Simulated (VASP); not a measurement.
# CdPt (P4/mmm) in VASP: single point with r2SCAN

Aim: the single point of CdPt with r2SCAN.

All numbers are computed with VASP 6.6.1; they aren't measurements. Logs are shortened: lines on timing, memory, paths and dates and some standing lists are left out, and cuts for length are marked.

### Step 1. The cell of the first run

Symmetry: P4/mmm, No. 123, tetragonal system. The conventional cell has a = 3.005 Å, b = 3.005 Å, c = 3.872 Å, α = 90.00°, β = 90.00°, γ = 90.00°. Within 3.9 Å of Cd (site symmetry 4/mmm) lie 8 Pt at 2.87 Å and 6 Cd at 3.01 to 3.87 Å. Pt (site symmetry 4/mmm) has 8 Cd at 2.87 Å and 6 Pt at 3.01 to 3.87 Å within 3.9 Å.

### Step 2. Single point, r2SCAN

Input file POSCAR:

```
CdPt
1.0
    3.0052278080      0.0000000000      0.0000000000
    0.0000000000      3.0052278080      0.0000000000
    0.0000000000      0.0000000000      3.8715242920
Cd Pt
1 1
Direct
    0.0000000000      0.0000000000      0.0000000000
    0.5000000000      0.5000000000      0.5000000000
```

Input file INCAR.step1:

```
SYSTEM = CdPt
ALGO = Normal ; EDIFF = 1E-5
ENCUT = 700 ; GGA = PE
GGA_COMPAT = .FALSE. ; ISMEAR = -1
LASPH = .TRUE. ; LCHARG = .FALSE.
LREAL = .FALSE. ; LWAVE = .TRUE.
NBANDS = 26 ; NELM = 120
PREC = Accurate ; SIGMA = 0.1
```

Input file INCAR.step2:

```
SYSTEM = CdPt
ALGO = Normal ; EDIFF = 1E-6
ENCUT = 700 ; GGA_COMPAT = .FALSE.
ISIF = 2 ; ISMEAR = -1
ISTART = 1 ; LASPH = .TRUE.
LCHARG = .FALSE. ; LMIXTAU = .TRUE.
LREAL = .FALSE. ; LWAVE = .FALSE.
METAGGA = R2SCAN ; NBANDS = 26
NELM = 120 ; PREC = Accurate
SIGMA = 0.1
```

Input file KPOINTS:

```
k-points
0
G
  8 8 6
  0 0 0
```

Potentials or basis: VASP PAW PBE potentials, release 64 (Cd_sv_GW, Pt_sv_GW).

Command:

```bash
$ cat potpaw_PBE.64/Cd_sv_GW/POTCAR potpaw_PBE.64/Pt_sv_GW/POTCAR > POTCAR
$ cp INCAR.step1 INCAR
$ mpirun -np 1 vasp_std > vasp.out
$ cp INCAR.step2 INCAR
$ mpirun -np 1 vasp_std > vasp.out
```

OUTCAR:

```text
SYSTEM = CdPt
   EDIFF = 1E-6
   ENCUT = 700
   ISIF = 2
   ISMEAR = -1
   ISTART = 1
   LASPH = .TRUE.
   LREAL = .FALSE.
   METAGGA = R2SCAN
   NELM = 120
   PREC = Accurate

 ion  position               nearest neighbor table
   1  0.000  0.000  0.000-   2 2.87   2 2.87   2 2.87   2 2.87   2 2.87   2 2.87   2 2.87   2 2.87

   2  0.500  0.500  0.500-   1 2.87   1 2.87   1 2.87   1 2.87   1 2.87   1 2.87   1 2.87   1 2.87

  LATTYP: Found a simple tetragonal cell.
 ALAT       =     3.0052278080
 C/A-ratio  =     1.2882631665

  Lattice vectors:

 A1 = (   3.0052278080,   0.0000000000,   0.0000000000)
 A2 = (   0.0000000000,   3.0052278080,   0.0000000000)
 A3 = (   0.0000000000,   0.0000000000,   3.8715242920)

Analysis of symmetry for initial positions (statically):
=====================================================================
 Subroutine PRICEL returns:
 Original cell was already a primitive cell.

 Routine SETGRP: Setting up the symmetry group for a
 simple tetragonal supercell.

 Subroutine GETGRP returns: Found 16 space group operations
 (whereof 16 operations were pure point group operations)
 out of a pool of 16 trial point group operations.

The static configuration has the point symmetry D_4h.

Analysis of symmetry for dynamics (positions and initial velocities):
=====================================================================
 Subroutine PRICEL returns:
 Original cell was already a primitive cell.

 Routine SETGRP: Setting up the symmetry group for a
 simple tetragonal supercell.

 Subroutine GETGRP returns: Found 16 space group operations
 (whereof 16 operations were pure point group operations)
 out of a pool of 16 trial point group operations.

The dynamic configuration has the point symmetry D_4h.

 Subroutine INISYM returns: Found 16 space group operations
 (whereof 16 operations are pure point group operations),
 and found     1 'primitive' translations

----------------------------------------------------------------------------------------

                                     Primitive cell

  volume of cell :      34.9653

  direct lattice vectors                    reciprocal lattice vectors
     3.005227808  0.000000000  0.000000000     0.332753476  0.000000000  0.000000000
     0.000000000  3.005227808  0.000000000     0.000000000  0.332753476  0.000000000
     0.000000000  0.000000000  3.871524292     0.000000000  0.000000000  0.258296197

  length of vectors
     3.005227808  3.005227808  3.871524292     0.332753476  0.332753476  0.258296197

  position of ions in fractional coordinates (direct lattice)
     0.000000000  0.000000000  0.000000000
[... 77 lines left out ...]
   NELM   =    120;   NELMIN=  2; NELMDL=  0     # of ELM steps
   EDIFF  = 0.1E-05   stopping-criterion for ELM
   LREAL  =      F    real-space projection
   EDIFFG = 0.1E-04   stopping-criterion for IOM
   NSW    =      0    number of steps for IOM
   IBRION =     -1    ionic relax: 0-MD 1-quasi-New 2-CG
   NFREE  =      0    steps in history (QN), initial steepest desc. (CG)
   ISIF   =      2    stress and relaxation
   ISYM   =      2    0-nonsym 1-usesym 2-fastsym
   POTIM  = 0.5000    time-step for ionic-motion
   TEBEG  =    0.0;   TEEND  =   0.0 temperature during run
   PSTRESS=    0.0 pullay stress
   NELECT =      38.0000    total number of electrons
   NUPDOWN=      -1.0000    fix difference up-down
   EMIN   =  10.00;   EMAX   =-10.00  energy-range for DOS
   EFERMI =   0.00;   METHOD = LEGACY
   ISMEAR =    -1;   SIGMA  =   0.10  broadening in eV -4-tet -1-fermi 0-gaus
   EFERMI_NEDOS =   21; number of points for ismear=-14 and -15
   IALGO  =     38    algorithm
   IMIX   =      4    mixing-type and parameters
     AMIX     =   0.40;   BMIX     =  1.00
     AMIX_MAG =   1.60;   BMIX_MAG =  1.00
  volume/ion in A,a.u.               =      17.48       117.98
  Fermi-wavevector in a.u.,A,eV,Ry     =   1.683154  3.180699 38.545390  2.833006
  Thomas-Fermi vector in A             =   2.766405
   LORBIT       =      0    0 simple, 1 ext, 2 COOP (PROOUT), +10 PAW based schemes
   METAGGA = R2SCAN    functional components
   LHFCALC =     F    Hartree Fock is set to
   AEXX    =    0.0000 exact exchange contribution
   IVDW    =     0    specifies the selected vdW correction
   LEPSILON=     F    determine dielectric tensor
   LRPA    =     F    only Hartree local field effects (RPA)
 non-spin polarized calculation
  energy-cutoff  :      700.00
  volume of cell :       34.97
 maximum number of plane-waves:      1497
 NGX is ok and might be reduce to    28
   NGX = 13   NGY = 13   NGZ = 17

 number of electron      37.9999997 magnetization

 Free energy of the ion-electron system (eV)
  ---------------------------------------------------
  ext. energy  EPLUGINS =         0.00000000
  ---------------------------------------------------
  free energy    TOTEN  =       -72.34946341 eV

  energy without entropy =      -72.33155539  energy(sigma->0) =      -72.34050940

 E-fermi :   8.1104     XC(G=0): -13.7383

 val. band max:        8.1098690061   @ k =   0.5000   0.5000   0.3333
 cond. band min:       8.1115948573   @ k =   0.5000   0.5000   0.5000
 fundamental gap:      0.0017258512
 Fermi energy:         8.1104478084

 k-point     1 :       0.0000    0.0000    0.0000
  band No.  band energies     occupation
      1     -97.3128      2.00000
      2     -91.8946      2.00000
      3     -57.4613      2.00000
      4     -57.4613      2.00000
      5     -57.4159      2.00000
      6     -45.5272      2.00000
[... 685 lines left out ...]
     25      21.6917      0.00000
     26      22.5823      0.00000

 [... further k-points ...]

------------------------ aborting loop because EDIFF is reached ----------------------------------------

  FORCE on cell =-STRESS in cart. coord.  units (eV):
  Direction    XX          YY          ZZ          XY          YZ          ZX
  --------------------------------------------------------------------------------------
  -------------------------------------------------------------------------------------
  Total       -0.9022224     -0.9022224     -0.8544793      0.0000000      0.0000000      0.0000000
  in kB      -41.3416122    -41.3416122    -39.1539275      0.0000000      0.0000000      0.0000000
  external PRESSURE =     -40.6123839 kB  Pullay stress =       0.0000000 kB

 VOLUME and BASIS-vectors are now :
 -----------------------------------------------------------------------------
  energy-cutoff  :      700.00
  volume of cell :       34.97
      direct lattice vectors                 reciprocal lattice vectors
     3.005227808  0.000000000  0.000000000     0.332753476  0.000000000  0.000000000
     0.000000000  3.005227808  0.000000000     0.000000000  0.332753476  0.000000000
     0.000000000  0.000000000  3.871524292     0.000000000  0.000000000  0.258296197

 POSITION                                       TOTAL-FORCE (eV/Angst)
 -----------------------------------------------------------------------------------
      0.00000      0.00000      0.00000         0.000000      0.000000      0.000000
      1.50261      1.50261      1.93576         0.000000      0.000000      0.000000
 -----------------------------------------------------------------------------------
    total drift:                               -0.000000      0.000000      0.000000

  FREE ENERGIE OF THE ION-ELECTRON SYSTEM (eV)
  ---------------------------------------------------
  free  energy   TOTEN  =       -72.3494634099 eV

  energy  without entropy=      -72.3315553948  energy(sigma->0) =      -72.34050940
```

OUTCAR.step1:

```text
SYSTEM = CdPt
   EDIFF = 1E-5
   ENCUT = 700
   GGA = PE
   ISMEAR = -1
   LASPH = .TRUE.
   LREAL = .FALSE.
[... 918 lines left out ...]
      0.00000      0.00000      0.00000         0.000000      0.000000      0.000000
      1.50261      1.50261      1.93576         0.000000      0.000000      0.000000
 -----------------------------------------------------------------------------------
    total drift:                                0.000000      0.000000      0.000000

  FREE ENERGIE OF THE ION-ELECTRON SYSTEM (eV)
  ---------------------------------------------------
  free  energy   TOTEN  =        -7.5315821158 eV

  energy  without entropy=       -7.5133792441  energy(sigma->0) =       -7.52248068
```

OSZICAR.step1:

```text
N       E                     dE             d eps       ncg     rms          rms(c)
DAV:   1     0.928558074152E+03    0.92856E+03   -0.27377E+04  3200   0.254E+03
DAV:   2     0.724901848080E+02   -0.85607E+03   -0.82068E+03  3196   0.834E+02
DAV:   3    -0.643564775771E+01   -0.78926E+02   -0.76688E+02  4870   0.294E+02
DAV:   4    -0.857381776205E+01   -0.21382E+01   -0.21294E+01  4306   0.494E+01
DAV:   5    -0.861945634921E+01   -0.45639E-01   -0.45627E-01  4358   0.741E+00    0.676E+01
DAV:   6    -0.761194779513E+01    0.10075E+01   -0.52399E+00  4124   0.157E+01    0.317E+01
DAV:   7    -0.759103680746E+01    0.20911E-01   -0.10349E+00  4532   0.175E+01    0.156E+01
DAV:   8    -0.753185960386E+01    0.59177E-01   -0.24502E-01  4358   0.762E+00    0.115E+00
DAV:   9    -0.753183179219E+01    0.27812E-04   -0.12210E-02  4296   0.178E+00    0.604E-01
DAV:  10    -0.753184315884E+01   -0.11367E-04   -0.22474E-04  3732   0.148E-01    0.584E-01
DAV:  11    -0.753162997631E+01    0.21318E-03   -0.42284E-04  4164   0.491E-01    0.674E-01
DAV:  12    -0.753157554935E+01    0.54427E-04   -0.18862E-04  4458   0.137E-01    0.328E-01
DAV:  13    -0.753158211579E+01   -0.65664E-05   -0.57020E-06  2208   0.265E-02
   1 F= -.75315821E+01 E0= -.75224807E+01  d E =-.182029E-01
```

Wall time 2.8 min (1 thread of Intel Xeon 6975P-C (Granite Rapids), shared host); peak memory 0.25 GiB.

Results:

```
Free energy            : -72.3495 eV
Pressure               : -4.1 GPa
Band gap on the k mesh : zero (bands 19 and 20 overlap by 5.73 eV)
```

Levels at points of the mesh, in eV from the Fermi level:
```csv
k point,band 17,band 18,band 19,band 20,band 21,band 22
"(0.00, 0.00, 0.00)",-1.51,-1.51,-1.03,1.96,7.54,8.88
"(0.50, 0.00, 0.00)",-3.24,-2.38,-1.71,0.87,9.10,9.17
"(0.50, 0.50, 0.00)",-2.17,-0.01,0.23,0.23,4.68,6.00
"(0.00, 0.00, 0.50)",-2.33,-2.19,-2.19,-1.11,13.91,13.91
"(0.50, 0.00, 0.50)",-1.50,-1.45,-1.44,-0.81,2.55,3.92
"(0.50, 0.50, 0.50)",-1.68,0.00,4.15,5.23,5.23,5.36
```

Caveat: the cell stands under tension; the PAW data sets were made with another functional, which shifts forces and pressure a little; spin-orbit coupling is left out, which moves the levels of the heavy elements.
